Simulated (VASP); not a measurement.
# Cu3Rh (I4/mmm) in VASP: notebook, part 2 of 3

VASP 6.6.1. The steps go on from the part before.

## Step 4: Single point, PBEsol (11.91 Å³/atom)

This run uses another cell than the first one, of 11.91 Å³/atom.

File INCAR:

```
SYSTEM = Cu3Rh
  PREC = Accurate
  ENCUT = 520
  EDIFF = 1E-6
  ISMEAR = -1
  SIGMA = 0.05
  LREAL = .FALSE.
  LASPH = .TRUE.
  NELM = 80
  ALGO = Fast
  ISIF = 2
  LWAVE = .FALSE.
  LCHARG = .FALSE.
  GGA = PS
  NBANDS = 32
```

File KPOINTS:

```
regular mesh
0
G
  10 10 10
  0 0 0
```

File POSCAR:

```
Cu3Rh
1.0
   -1.8250553707      1.8250553707      3.5764619833
    1.8250553707     -1.8250553707      3.5764619833
    1.8250553707      1.8250553707     -3.5764619833
Rh Cu
1 3
Direct
    0.0000000000      0.0000000000      0.0000000000
    0.5000000000      0.5000000000      0.0000000000
    0.2500000000      0.7500000000      0.5000000000
    0.7500000000      0.2500000000      0.5000000000
```

Potentials or basis: VASP PAW PBE potentials, release 64 (Rh_pv, Cu).

The run is started by

```sh
$ cat potpaw_PBE.64/Rh_pv/POTCAR potpaw_PBE.64/Cu/POTCAR > POTCAR
$ mpirun -np 1 vasp_std > vasp.out
```

OUTCAR:

```text
SYSTEM = Cu3Rh
   PREC = Accurate
   ENCUT = 520
   EDIFF = 1E-6
   ISMEAR = -1
   LREAL = .FALSE.
   LASPH = .TRUE.
   NELM = 80
   ISIF = 2
   GGA = PS

 ion  position               nearest neighbor table
   1  0.000  0.000  0.000-   4 2.56   3 2.56   3 2.56   4 2.56   3 2.56   4 2.56   4 2.56   3 2.56
                             2 2.58   2 2.58   2 2.58   2 2.58
   2  0.500  0.500  0.000-   3 2.56   4 2.56   3 2.56   4 2.56   3 2.56   4 2.56   3 2.56   4 2.56
                             1 2.58   1 2.58   1 2.58   1 2.58
   3  0.250  0.750  0.500-   1 2.56   2 2.56   1 2.56   2 2.56   1 2.56   2 2.56   1 2.56   2 2.56
                             4 2.58   4 2.58   4 2.58   4 2.58
   4  0.750  0.250  0.500-   2 2.56   1 2.56   1 2.56   2 2.56   1 2.56   2 2.56   2 2.56   1 2.56
                             3 2.58   3 2.58   3 2.58   3 2.58

  LATTYP: Found a body centered tetragonal cell.
 ALAT       =     3.6501107414
 C/A-ratio  =     1.9596457405

  Lattice vectors:

 A1 = (  -1.8250553707,   1.8250553707,   3.5764619833)
 A2 = (   1.8250553707,  -1.8250553707,   3.5764619833)
 A3 = (   1.8250553707,   1.8250553707,  -3.5764619833)

Analysis of symmetry for initial positions (statically):
=====================================================================
 Subroutine PRICEL returns:
 Original cell was already a primitive cell.

 Routine SETGRP: Setting up the symmetry group for a
 body centered tetragonal supercell.

 Subroutine GETGRP returns: Found 16 space group operations
 (whereof 16 operations were pure point group operations)
 out of a pool of 16 trial point group operations.

The static configuration has the point symmetry D_4h.

Analysis of symmetry for dynamics (positions and initial velocities):
=====================================================================
 Subroutine PRICEL returns:
 Original cell was already a primitive cell.

 Routine SETGRP: Setting up the symmetry group for a
 body centered tetragonal supercell.

 Subroutine GETGRP returns: Found 16 space group operations
 (whereof 16 operations were pure point group operations)
 out of a pool of 16 trial point group operations.

The dynamic configuration has the point symmetry D_4h.

 Subroutine INISYM returns: Found 16 space group operations
 (whereof 16 operations are pure point group operations),
 and found     1 'primitive' translations

----------------------------------------------------------------------------------------

                                     Primitive cell

  volume of cell :      47.6503

  direct lattice vectors                    reciprocal lattice vectors
    -1.825055371  1.825055371  3.576461983     0.000000000  0.273964291  0.139802968
     1.825055371 -1.825055371  3.576461983     0.273964291  0.000000000  0.139802968
     1.825055371  1.825055371 -3.576461983     0.273964291  0.273964291  0.000000000

  length of vectors
     4.410525426  4.410525426  4.410525426     0.307573247  0.307573247  0.387444015

  position of ions in fractional coordinates (direct lattice)
     0.000000000  0.000000000  0.000000000
     0.500000000  0.500000000  0.000000000
     0.250000000  0.750000000  0.500000000
     0.750000000  0.250000000  0.500000000

  ion indices of the primitive-cell ions
   primitive index   ion index
                 1           1
[... 21 lines left out ...]

  Shift w.r.t. Gamma in fractional coordinates (k-lattice)
     0.000000000  0.000000000  0.000000000

 Subroutine IBZKPT returns following result:
 ===========================================

 Found    102 irreducible k-points:

 Following reciprocal coordinates:
            Coordinates               Weight
  0.000000  0.000000  0.000000      1.000000
  0.100000  0.000000 -0.000000      8.000000
  0.200000  0.000000 -0.000000      8.000000
  0.300000  0.000000 -0.000000      8.000000
  0.400000  0.000000 -0.000000      8.000000
  0.500000  0.000000  0.000000      4.000000
[... 16 lines left out ...]
  0.300000  0.300000 -0.000000      8.000000
  0.400000  0.300000  0.000000     16.000000
 [... further k-points ...]
   k-points           NKPTS =    102   k-points in BZ     NKDIM =    102   number of bands    NBANDS=     32
   number of dos      NEDOS =    301   number of ions     NIONS =      4
   total plane-waves  NPLWV =  46656
   dimension x,y,z NGX =    36 NGY =   36 NGZ =   36
   dimension x,y,z NGXF=    72 NGYF=   72 NGZF=   72
   ions per type =               1   3
   NGX,Y,Z   is equivalent  to a cutoff of  13.57, 13.57, 13.57 a.u.
   NGXF,Y,Z  is equivalent  to a cutoff of  27.14, 27.14, 27.14 a.u.
 SYSTEM =  Cu3Rh
   PREC   = accura    normal or accurate (medium, high low for compatibility)
   ISTART =      0    job   : 0-new  1-cont  2-samecut
   ICHARG =      2    charge: 1-file 2-atom 10-const
   ISPIN  =      1    spin polarized calculation?
   LNONCOLLINEAR =      F non collinear calculations
   LSORBIT =      F    spin-orbit coupling
   LASPH  =      T    aspherical Exc in radial PAW
   ENCUT  =  520.0 eV  38.22 Ry    6.18 a.u.   8.20  8.20  8.20*2*pi/ulx,y,z
   NELM   =     80;   NELMIN=  2; NELMDL= -5     # of ELM steps
   EDIFF  = 0.1E-05   stopping-criterion for ELM
   LREAL  =      F    real-space projection
   EDIFFG = 0.1E-04   stopping-criterion for IOM
   NSW    =      0    number of steps for IOM
   IBRION =     -1    ionic relax: 0-MD 1-quasi-New 2-CG
   NFREE  =      0    steps in history (QN), initial steepest desc. (CG)
   ISIF   =      2    stress and relaxation
   ISYM   =      2    0-nonsym 1-usesym 2-fastsym
   POTIM  = 0.5000    time-step for ionic-motion
   TEBEG  =    0.0;   TEEND  =   0.0 temperature during run
   PSTRESS=    0.0 pullay stress
   NELECT =      48.0000    total number of electrons
   NUPDOWN=      -1.0000    fix difference up-down
   EMIN   =  10.00;   EMAX   =-10.00  energy-range for DOS
   EFERMI =   0.00;   METHOD = LEGACY
   ISMEAR =    -1;   SIGMA  =   0.05  broadening in eV -4-tet -1-fermi 0-gaus
   EFERMI_NEDOS =   21; number of points for ismear=-14 and -15
   IALGO  =     68    algorithm
   IMIX   =      4    mixing-type and parameters
     AMIX     =   0.40;   BMIX     =  1.00
     AMIX_MAG =   1.60;   BMIX_MAG =  1.00
  volume/ion in A,a.u.               =      11.91        80.39
  Fermi-wavevector in a.u.,A,eV,Ry     =   1.641094  3.101217 36.643049  2.693188
  Thomas-Fermi vector in A             =   2.731622
   LORBIT       =      0    0 simple, 1 ext, 2 COOP (PROOUT), +10 PAW based schemes
   GGA     = PS    functional components
   LHFCALC =     F    Hartree Fock is set to
   AEXX    =    0.0000 exact exchange contribution
   IVDW    =     0    specifies the selected vdW correction
   LEPSILON=     F    determine dielectric tensor
   LRPA    =     F    only Hartree local field effects (RPA)
 non-spin polarized calculation
 RMM-DIIS sequential band-by-band and
  energy-cutoff  :      520.00
  volume of cell :       47.65
 maximum number of plane-waves:      1302
 NGX is ok and might be reduce to    36
   NGX = 17   NGY = 17   NGZ = 17

 number of electron      47.9999993 magnetization

 Free energy of the ion-electron system (eV)
  ---------------------------------------------------
  ext. energy  EPLUGINS =         0.00000000
  ---------------------------------------------------
  free energy    TOTEN  =       -20.82809262 eV

  energy without entropy =      -20.80521009  energy(sigma->0) =      -20.81665136

 E-fermi :   8.6866     XC(G=0): -13.4529

 val. band max:        8.6858071998   @ k =  -0.4000   0.5000   0.4000
 cond. band min:       8.6895693943   @ k =  -0.2000  -0.2000   0.1000
 fundamental gap:      0.0037621945
 Fermi energy:         8.6866027138

 k-point     1 :       0.0000    0.0000    0.0000
  band No.  band energies     occupation
      1     -37.0922      2.00000
      2     -37.0922      2.00000
      3     -36.9432      2.00000
      4      -0.2506      2.00000
      5       3.6372      2.00000
      6       4.1284      2.00000
[... 829 lines left out ...]
     31      19.1805      0.00000
     32      23.0374      0.00000

 [... further k-points ...]
[... 5 lines left out ...]
  --------------------------------------------------------------------------------------
  -------------------------------------------------------------------------------------
  Total        0.5947906      0.5947906      0.4708631      0.0000000      0.0000000      0.0000000
  in kB       19.9990336     19.9990336     15.8321375      0.0000000      0.0000000      0.0000000
  external PRESSURE =      18.6100683 kB  Pullay stress =       0.0000000 kB

 VOLUME and BASIS-vectors are now :
 -----------------------------------------------------------------------------
  energy-cutoff  :      520.00
  volume of cell :       47.65
      direct lattice vectors                 reciprocal lattice vectors
    -1.825055371  1.825055371  3.576461983     0.000000000  0.273964291  0.139802968
     1.825055371 -1.825055371  3.576461983     0.273964291  0.000000000  0.139802968
     1.825055371  1.825055371 -3.576461983     0.273964291  0.273964291  0.000000000

 POSITION                                       TOTAL-FORCE (eV/Angst)
 -----------------------------------------------------------------------------------
      0.00000      0.00000      0.00000        -0.000000     -0.000000      0.000000
      0.00000      0.00000      3.57646        -0.000000     -0.000000      0.000000
      1.82506     -0.00000      1.78823         0.000000     -0.000000     -0.000000
     -0.00000      1.82506      1.78823        -0.000000      0.000000      0.000000
 -----------------------------------------------------------------------------------
    total drift:                               -0.000000      0.000000      0.000000

  FREE ENERGIE OF THE ION-ELECTRON SYSTEM (eV)
  ---------------------------------------------------
  free  energy   TOTEN  =       -20.8280926167 eV

  energy  without entropy=      -20.8052100933  energy(sigma->0) =      -20.81665136
```

Wall time 7.2 min (1 thread of Intel Xeon 8259CL, shared host); peak memory 0.3 GiB.

What came out:

```
Free energy            : -20.8281 eV
Pressure               : 1.9 GPa
Band gap on the k mesh : zero (bands 24 and 25 overlap by 0.37 eV)
```

Stress tensor (GPa, compression positive):
```
2.00 0.00 0.00
0.00 2.00 0.00
0.00 0.00 1.58
```

Caveat: the PAW data sets were made with another functional, which shifts forces and pressure a little.

[end of part 2 of 3]
